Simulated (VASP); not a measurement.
# AlAs: GW quasiparticle gap, part 2 of 3

Aim: the quasiparticle gap of AlAs, and what it costs to get it. The cell is of the zinc-blende type, one of the forms listed for this formula. The start is a cell from a database of measured crystal structures.

VASP 6.6.1, plane waves and PAW; the level of theory is named at each step.

So far, gap on the k-mesh (eV): step 3 (empty bands) 1.43.

## 4. G0W0, ENCUTGW 100, bands in the sums 104

This step: G0W0 on PBE; plane waves and PAW (Al_GW, As_GW) (VASP 6.6.1).

G0W0 keeps orbitals and screening fixed and shifts each of the lowest NBANDSGW levels once.

INCAR reads:

```
SYSTEM = AlAs
PREC = Accurate
ENCUT = 300
ISMEAR = 0
SIGMA = 0.01
LREAL = .FALSE.
GGA = PE
NBANDS = 104
ALGO = EVGW0
NELMGW = 1
ENCUTGW = 100
NOMEGA = 48
PRECFOCK = Fast
NBANDSGW = 16
LWAVE = .FALSE.
LCHARG = .FALSE.
```

POSCAR reads:

```
AlAs
1.0
    0.0000000000      2.8304000000      2.8304000000
    2.8304000000      0.0000000000      2.8304000000
    2.8304000000      2.8304000000      0.0000000000
Al As
1 1
Direct
    0.0000000000      0.0000000000      0.0000000000
    0.2500000000      0.2500000000      0.2500000000
```

KPOINTS reads:

```
Automatic mesh
0
Gamma
6 6 6
0 0 0
```

Potentials, in the order of the species: Al_GW and As_GW (PBE family, release 64).

Run with:

```sh
$ mpirun -np 8 vasp_std
```

What it wrote:

```text
[banner, memory and clock lines left out]
running    8 mpi-ranks, on    1 nodes
 distrk:  each k-point on    8 cores,    1 groups
 distr:  one band on    1 cores,    8 groups

 POSCAR found type information on POSCAR AlAs
 POSCAR found :  2 types and       2 ions
 [... a notice as in an earlier step ...]

|                                                                             |
|           W    W    AA    RRRRR   N    N  II  N    N   GGGG   !!!           |
|           W    W   A  A   R    R  NN   N  II  NN   N  G    G  !!!           |
|           W    W  A    A  R    R  N N  N  II  N N  N  G       !!!           |
|           W WW W  AAAAAA  RRRRR   N  N N  II  N  N N  G  GGG   !            |
|           WW  WW  A    A  R   R   N   NN  II  N   NN  G    G                |
|           W    W  A    A  R    R  N    N  II  N    N   GGGG   !!!           |
|                                                                             |
|     The default for ENCUTGWSOFT is different in this version of VASP.       |
|     please manually set ENCUTGWSOFT =100 in the INCAR file.                 |
|                                                                             |

 LDA part: xc-table for (Slater+PW92), standard interpolation
 found WAVECAR, reading the header
 POSCAR, INCAR and KPOINTS ok, starting setup
 FFT: planning ... GRIDC
 FFT: planning ... GRID_SOFT
 FFT: planning ... GRID
 reading WAVECAR
 the WAVECAR file was read successfully
 initial charge from wavefunction
 available memory per node:     92.48 GB, setting MAXMEM to     94700

 The Fermi energy was updated, please check that it is located mid-gap
 values below the HOMO (VB) or above the LUMO (CB) will cause erroneous energies
 E-fermi :   4.1464

 calculate exact exchange contribution
 the WAVEDER file was read successfully
energies w=
    0.000    0.000    0.576    0.000    1.151    0.000    1.720    0.000
    2.283    0.000    2.838    0.000    3.384    0.000    3.920    0.000
    4.446    0.000    4.963    0.000    5.470    0.000    5.969    0.000
    6.461    0.000    6.947    0.000    7.428    0.000    7.907    0.000
    8.385    0.000    8.864    0.000    9.347    0.000    9.834    0.000
   10.330    0.000   10.835    0.000   11.354    0.000   11.891    0.000
   12.447    0.000   13.028    0.000   13.639    0.000   14.286    0.000
   14.974    0.000   15.714    0.000   16.513    0.000   17.385    0.000
   18.345    0.000   19.410    0.000   20.606    0.000   21.963    0.000
   23.523    0.000   25.341    0.000   27.494    0.000   30.088    0.000
   33.283    0.000   37.319    0.000   42.579    0.000   49.719    0.000
   59.951    0.000   75.803    0.000  103.557    0.000  164.373    0.000
 responsefunction array rank=     120
 LDA part: xc-table for (Slater+PW92), standard interpolation

 min. memory requirement per mpi rank    127.5 MB, per node   1020.0 MB

 allocating   6 responsefunctions rank=   120
 shmem allocating  48 responsefunctions rank=   120
 response function shared by NCSHMEM nodes    1
 Doing            6  frequencies on each core in blocks of           48
NQ=   1    0.0000    0.0000    0.0000,
|.........|.........|.........|.........|.........|.........|.........|.........
 performed        226000 updates of chi_q(r,r)
 total number of BLAS operations         23.09 Gflops
NQ=   2    0.1667    0.0000    0.0000,
|.........|.........|.........|.........|.........|.........|.........|.........
 performed        678000 updates of chi_q(r,r)
 total number of BLAS operations         62.23 Gflops
NQ=   3    0.3333    0.0000    0.0000,
|.........|.........|.........|.........|.........|.........|.........|.........
 performed       1130000 updates of chi_q(r,r)
 total number of BLAS operations         96.99 Gflops
NQ=   4    0.5000    0.0000    0.0000,
|.........|.........|.........|.........|.........|.........|.........|.........
 performed       1502000 updates of chi_q(r,r)
 total number of BLAS operations        131.74 Gflops
NQ=   5    0.1667    0.1667    0.0000,
|.........|.........|.........|.........|.........|.........|.........|.........
 performed       1954000 updates of chi_q(r,r)
 total number of BLAS operations        171.64 Gflops
NQ=   6    0.3333    0.1667    0.0000,
|.........|.........|.........|.........|.........|.........|.........|.........
 performed       2692000 updates of chi_q(r,r)
 total number of BLAS operations        234.32 Gflops
NQ=   7    0.5000    0.1667    0.0000,
|.........|.........|.........|.........|.........|.........|.........|.........
 performed       3430000 updates of chi_q(r,r)
 total number of BLAS operations        299.47 Gflops
NQ=   8   -0.3333    0.1667    0.0000,
|.........|.........|.........|.........|.........|.........|.........|.........
 performed       4168000 updates of chi_q(r,r)
 total number of BLAS operations        362.15 Gflops
NQ=   9   -0.1667    0.1667    0.0000,
|.........|.........|.........|.........|.........|.........|.........|.........
 performed       4800000 updates of chi_q(r,r)
 total number of BLAS operations        411.71 Gflops
NQ=  10    0.3333    0.3333    0.0000,
|.........|.........|.........|.........|.........|.........|.........|.........
 performed       5252000 updates of chi_q(r,r)
 total number of BLAS operations        450.85 Gflops
NQ=  11    0.5000    0.3333    0.0000,
|.........|.........|.........|.........|.........|.........|.........|.........
 performed       5990000 updates of chi_q(r,r)
 total number of BLAS operations        512.32 Gflops
NQ=  12   -0.3333    0.3333    0.0000,
|.........|.........|.........|.........|.........|.........|.........|.........
 performed       6622000 updates of chi_q(r,r)
 total number of BLAS operations        563.90 Gflops
NQ=  13    0.5000    0.5000    0.0000,
|.........|.........|.........|.........|.........|.........|.........|.........
 performed       6947000 updates of chi_q(r,r)
 total number of BLAS operations        594.31 Gflops
NQ=  14    0.5000    0.3333    0.1667,
|.........|.........|.........|.........|.........|.........|.........|.........
 performed       7785000 updates of chi_q(r,r)
 total number of BLAS operations        662.73 Gflops
NQ=  15   -0.3333    0.3333    0.1667,
|.........|.........|.........|.........|.........|.........|.........|.........
 performed       8570000 updates of chi_q(r,r)
 total number of BLAS operations        730.67 Gflops
NQ=  16   -0.3333    0.5000    0.1667,
|.........|.........|.........|.........|.........|.........|.........|.........
 performed       9205000 updates of chi_q(r,r)
 total number of BLAS operations        785.65 Gflops
 resolving degeneracies of screened two electron integrals

 calculate QP shifts <psi_nk| G(iteration)W_0 |psi_nk>: iteration 1
 entering main loop
```

Run time: 1.8 min. Hardware: 8 MPI ranks of AMD EPYC 7R43, shared host; peak memory 1.3 GiB.

Parts of OUTCAR (step 4):

```text
The static configuration has the point symmetry T_d .

 Found     16 irreducible k-points:

   k-points           NKPTS =     16   k-points in BZ     NKDIM =    216   number of bands    NBANDS=    104

   NELECT =       8.0000    total number of electrons

 E-fermi :   4.1464

 QP shifts <psi_nk| G(iteration)W_0 |psi_nk>: iteration 1
 for sc-GW calculations column KS-energies equals QP-energies in previous step
 and V_xc(KS)=  KS-energies - (<T + V_ion + V_H > + <T+V_H+V_ion>^1  + <V_x>^1)
 k-point   1 :       0.0000    0.0000    0.0000
  band No.  KS-energies  QP-energies   sigma(KS)   V_xc(KS)     V^pw_x(r,r')   Z            occupation Imag(sigma)
      1      -8.4377      -8.8698     -11.5521     -10.8967     -17.8966       0.6592       2.0000       1.1268
      2       3.4305       2.9383     -11.9158     -11.2748     -13.0719       0.7679       2.0000       0.0580
      3       3.4305       2.9383     -11.9158     -11.2748     -13.0719       0.7679       2.0000       0.0580
      4       3.4305       2.9383     -11.9158     -11.2748     -13.0719       0.7679       2.0000       0.0580
      5       5.4773       5.9606      -9.3199      -9.9441      -5.7848       0.7743       0.0000      -0.0663
      6       7.7140       7.9451      -8.8476      -9.1535      -4.6428       0.7557       0.0000      -0.0904
      7       7.7140       7.9451      -8.8476      -9.1535      -4.6428       0.7557       0.0000      -0.0904
      8       7.7140       7.9451      -8.8476      -9.1535      -4.6428       0.7557       0.0000      -0.0904
    ...

 k-point   2 :       0.1667    0.0000    0.0000
  band No.  KS-energies  QP-energies   sigma(KS)   V_xc(KS)     V^pw_x(r,r')   Z            occupation Imag(sigma)
      1      -8.1692      -8.5928     -11.6129     -10.9769     -17.8551       0.6661       2.0000       1.0925
      2       1.3327       0.8182     -11.2310     -10.5383     -12.9230       0.7428       2.0000       0.0805
      3       3.1670       2.6581     -11.8083     -11.1436     -13.0220       0.7656       2.0000       0.0592
      4       3.1670       2.6581     -11.8083     -11.1436     -13.0220       0.7656       2.0000       0.0592
      5       6.2486       6.6146      -9.1407      -9.6170      -5.4173       0.7683       0.0000      -0.0715
      6       8.1506       8.3908      -8.9302      -9.2500      -4.5945       0.7509       0.0000      -0.0985
      7       8.1506       8.3908      -8.9302      -9.2500      -4.5945       0.7509       0.0000      -0.0985
      8       8.6208       8.9162      -9.3736      -9.7668      -5.0886       0.7512       0.0000      -0.1040
    ...

 k-point   3 :       0.3333    0.0000    0.0000
  band No.  KS-energies  QP-energies   sigma(KS)   V_xc(KS)     V^pw_x(r,r')   Z            occupation Imag(sigma)
      1      -7.4895      -7.8812     -11.8231     -11.2440     -17.8011       0.6764       2.0000       0.9946
      2      -1.0645      -1.6578     -10.8222      -9.9833     -13.6851       0.7072       2.0000       0.1833
      3       2.7659       2.2294     -11.7263     -11.0209     -13.0811       0.7607       2.0000       0.0635
      4       2.7659       2.2294     -11.7263     -11.0209     -13.0811       0.7607       2.0000       0.0635
      5       5.7928       6.0922      -8.8960      -9.2839      -5.2480       0.7721       0.0000      -0.0693
      6       8.2894       8.4975      -8.6718      -8.9481      -4.3000       0.7531       0.0000      -0.1027
      7       8.2894       8.4975      -8.6718      -8.9481      -4.3000       0.7531       0.0000      -0.1027
      8      10.9285      11.1000      -8.7979      -9.0312      -3.7354       0.7351       0.0000      -0.2247
    ...

[... 7 parts as in an earlier step ...]

[... 5 further parts left out ...]
```

Numbers from this step:

| Item | Value |
| --- | --- |
| quasiparticle gap on the mesh | 1.965 eV |
| smallest direct quasiparticle gap on the mesh | 3.022 eV |
| gap of the starting orbitals on the mesh | 1.432 eV |

GW takes the gap from 1.432 to 1.965 eV. Spin-orbit coupling is left out. The value holds for 104 bands, ENCUTGW = 100 eV and this mesh, and isn't shown to be converged in them.

## 5. Empty bands

This step: PBE; plane waves and PAW (Al_GW, As_GW) (VASP 6.6.1).

The empty bands are made again, for the run that follows.

INCAR reads:

```
SYSTEM = AlAs
PREC = Accurate
ENCUT = 300
ISMEAR = 0
SIGMA = 0.01
LREAL = .FALSE.
GGA = PE
NBANDS = 176
ALGO = Exact
NELM = 1
LWAVE = .TRUE.
LCHARG = .FALSE.
LOPTICS = .TRUE.
NEDOS = 1000
CSHIFT = 0.1
```

POSCAR is that of step 4.

KPOINTS is that of step 4.

Run with:

```sh
$ mpirun -np 8 vasp_std
```

What it wrote:

```text
[banner, memory and clock lines left out]
running    8 mpi-ranks, on    1 nodes
[...]
[... a notice as in an earlier step ...]

 LDA part: xc-table for (Slater+PW92), standard interpolation
 found WAVECAR, reading the header
  number of bands has changed, file:    10 present:   176
  trying to continue reading WAVECAR, but it might fail
 POSCAR, INCAR and KPOINTS ok, starting setup
[...]
reading WAVECAR
 random initialization beyond band           10
 the WAVECAR file was read successfully
 initial charge from wavefunction
 entering main loop
       N       E                     dE             d eps       ncg     rms          rms(c)
DIA:   1    -0.937173163936E+01   -0.93717E+01    0.00000E+00     0   0.000E+00
   1 F= -.93717316E+01 E0= -.93717316E+01  d E =-.773807E-56
 writing wavefunctions
 optical routines
 imaginary and real dielectric function
 recalculating local potential from charge density
 direction            1
 direction            2
 direction            3
```

It took 5.8 s on 8 MPI ranks; peak memory 0.72 GiB.

OUTCAR, selected parts (step 5):

```text
  Total        0.7640409      0.7640409      0.7640409      0.0000000      0.0000000     -0.0000000
  in kB       26.9931601     26.9931601     26.9931601      0.0000000      0.0000000     -0.0000000
  external PRESSURE =      26.9931601 kB  Pullay stress =       0.0000000 kB

 POSITION                                       TOTAL-FORCE (eV/Angst)
 -----------------------------------------------------------------------------------
      0.00000      0.00000      0.00000        -0.000000      0.000000     -0.000000
      1.41520      1.41520      1.41520         0.000000     -0.000000      0.000000
 -----------------------------------------------------------------------------------
    total drift:                               -0.000002     -0.000002     -0.000002

[... 3 parts as in an earlier step ...]

[... 2 further parts left out ...]
[key lines of the parts left out:]
E-fermi :   3.5399
```

WAVECAR now holds 176 bands for 8 electrons.

## 6. G0W0, ENCUTGW 140, bands in the sums 176

This step: G0W0 on PBE; plane waves and PAW (Al_GW, As_GW) (VASP 6.6.1).

ENCUTGW rises to 140 eV and the bands with it, to about the number of plane waves under that cutoff.

INCAR reads:

```
SYSTEM = AlAs
PREC = Accurate
ENCUT = 300
ISMEAR = 0
SIGMA = 0.01
LREAL = .FALSE.
GGA = PE
NBANDS = 176
ALGO = EVGW0
NELMGW = 1
ENCUTGW = 140
NOMEGA = 48
PRECFOCK = Fast
NBANDSGW = 16
LWAVE = .FALSE.
LCHARG = .FALSE.
```

POSCAR is that of step 5.

KPOINTS is that of step 5.

Run with:

```sh
$ mpirun -np 8 vasp_std
```

What it wrote:

```text
[banner, memory and clock lines left out]
running    8 mpi-ranks, on    1 nodes
[...]
[... a notice as in an earlier step ...]

|                                                                             |
|           W    W    AA    RRRRR   N    N  II  N    N   GGGG   !!!           |
|           W    W   A  A   R    R  NN   N  II  NN   N  G    G  !!!           |
|           W    W  A    A  R    R  N N  N  II  N N  N  G       !!!           |
|           W WW W  AAAAAA  RRRRR   N  N N  II  N  N N  G  GGG   !            |
|           WW  WW  A    A  R   R   N   NN  II  N   NN  G    G                |
|           W    W  A    A  R    R  N    N  II  N    N   GGGG   !!!           |
|                                                                             |
|     The default for ENCUTGWSOFT is different in this version of VASP.       |
|     please manually set ENCUTGWSOFT =140 in the INCAR file.                 |
|                                                                             |

[...]
total number of BLAS operations       2329.56 Gflops
NQ=  12   -0.3333    0.3333    0.0000,
|.........|.........|.........|.........|.........|.........|.........|.........
 performed      11266000 updates of chi_q(r,r)
 total number of BLAS operations       2583.84 Gflops
NQ=  13    0.5000    0.5000    0.0000,
|.........|.........|.........|.........|.........|.........|.........|.........
 performed      11822000 updates of chi_q(r,r)
 total number of BLAS operations       2718.58 Gflops
NQ=  14    0.5000    0.3333    0.1667,
|.........|.........|.........|.........|.........|.........|.........|.........
 performed      13245000 updates of chi_q(r,r)
 total number of BLAS operations       3051.60 Gflops
NQ=  15   -0.3333    0.3333    0.1667,
|.........|.........|.........|.........|.........|.........|.........|.........
 performed      14578000 updates of chi_q(r,r)
 total number of BLAS operations       3367.21 Gflops
NQ=  16   -0.3333    0.5000    0.1667,
|.........|.........|.........|.........|.........|.........|.........|.........
 performed      15658000 updates of chi_q(r,r)
 total number of BLAS operations       3622.83 Gflops
 resolving degeneracies of screened two electron integrals

 calculate QP shifts <psi_nk| G(iteration)W_0 |psi_nk>: iteration 1
 entering main loop
[key lines of the parts left out:]
E-fermi :   4.1464
```

The job ended after 2.6 min (8 MPI ranks; peak memory 1.7 GiB).

Parts of OUTCAR (step 6):

```text
 QP shifts <psi_nk| G(iteration)W_0 |psi_nk>: iteration 1
 for sc-GW calculations column KS-energies equals QP-energies in previous step
 and V_xc(KS)=  KS-energies - (<T + V_ion + V_H > + <T+V_H+V_ion>^1  + <V_x>^1)
 k-point   1 :       0.0000    0.0000    0.0000
  band No.  KS-energies  QP-energies   sigma(KS)   V_xc(KS)     V^pw_x(r,r')   Z            occupation Imag(sigma)
      1      -8.4377      -8.9543     -11.6809     -10.8967     -17.8966       0.6587       2.0000       1.1151
      2       3.4305       2.8088     -12.0854     -11.2748     -13.0719       0.7670       2.0000       0.0476
      3       3.4305       2.8088     -12.0854     -11.2748     -13.0719       0.7670       2.0000       0.0476
      4       3.4305       2.8088     -12.0854     -11.2748     -13.0719       0.7670       2.0000       0.0476
      5       5.4773       5.8709      -9.4353      -9.9441      -5.7848       0.7738       0.0000      -0.0712
      6       7.7140       7.8788      -8.9352      -9.1535      -4.6428       0.7554       0.0000      -0.0889
      7       7.7140       7.8788      -8.9352      -9.1535      -4.6428       0.7554       0.0000      -0.0889
      8       7.7140       7.8788      -8.9352      -9.1535      -4.6428       0.7554       0.0000      -0.0889
    ...

[... 1 part as in an earlier step ...]

[... 2 further parts left out ...]
[key lines of the parts left out:]
E-fermi :   4.1464
```

The gap is now 2.049 eV, +84 meV against the GW run before. Spin-orbit coupling is left out.

## 7. Empty bands

This step: PBE; plane waves and PAW (Al_GW, As_GW) (VASP 6.6.1).

The empty bands are made again, for the run that follows.

INCAR reads:

```
SYSTEM = AlAs
PREC = Accurate
ENCUT = 300
ISMEAR = 0
SIGMA = 0.01
LREAL = .FALSE.
GGA = PE
NBANDS = 256
ALGO = Exact
NELM = 1
LWAVE = .TRUE.
LCHARG = .FALSE.
LOPTICS = .TRUE.
NEDOS = 1000
CSHIFT = 0.1
```

POSCAR is that of step 6.

KPOINTS is that of step 6.

Run with:

```sh
$ mpirun -np 8 vasp_std
```

What it wrote:

```text
[banner, memory and clock lines left out]
running    8 mpi-ranks, on    1 nodes
[...]
[... a notice as in an earlier step ...]

 LDA part: xc-table for (Slater+PW92), standard interpolation
 found WAVECAR, reading the header
  number of bands has changed, file:    10 present:   256
  trying to continue reading WAVECAR, but it might fail
 POSCAR, INCAR and KPOINTS ok, starting setup
[...]
reading WAVECAR
 random initialization beyond band           10
 the WAVECAR file was read successfully
 initial charge from wavefunction
 entering main loop
       N       E                     dE             d eps       ncg     rms          rms(c)
DIA:   1    -0.937173163935E+01   -0.93717E+01    0.00000E+00     0   0.000E+00
   1 F= -.93717316E+01 E0= -.93717316E+01  d E =-.110292-128
 writing wavefunctions
 optical routines
 imaginary and real dielectric function
 recalculating local potential from charge density
 direction            1
 direction            2
 direction            3
```

Run time: 5.6 s. Hardware: 8 MPI ranks; peak memory 0.74 GiB.

OUTCAR, selected parts (step 7):

```text
[... 5 parts as in an earlier step ...]

[... 2 further parts left out ...]
[key lines of the parts left out:]
E-fermi :   3.6001
```

WAVECAR now holds 256 bands for 8 electrons.

(Continued in part 3 of 3.)

[Lines on the potential files, build, host, timing and source positions are cut from VASP's logs without a mark.]

[Logs are printed without paths, hosts, clocks, repeated set-up lines and the standing remarks that a program may print on its own settings, such as how far it seeks lower states.]

[Hosts, paths, dates, database ids (printed as entryN), source tags and the programs' standing remarks are cut or masked in the printed files.]

[Pressures printed for these runs are not shown converged in the cutoff: they can be off by several GPa and have the wrong sign.]

[In band tables of VASP the shares of atoms and orbitals are scaled to a sum of 1 inside the atoms' spheres.]
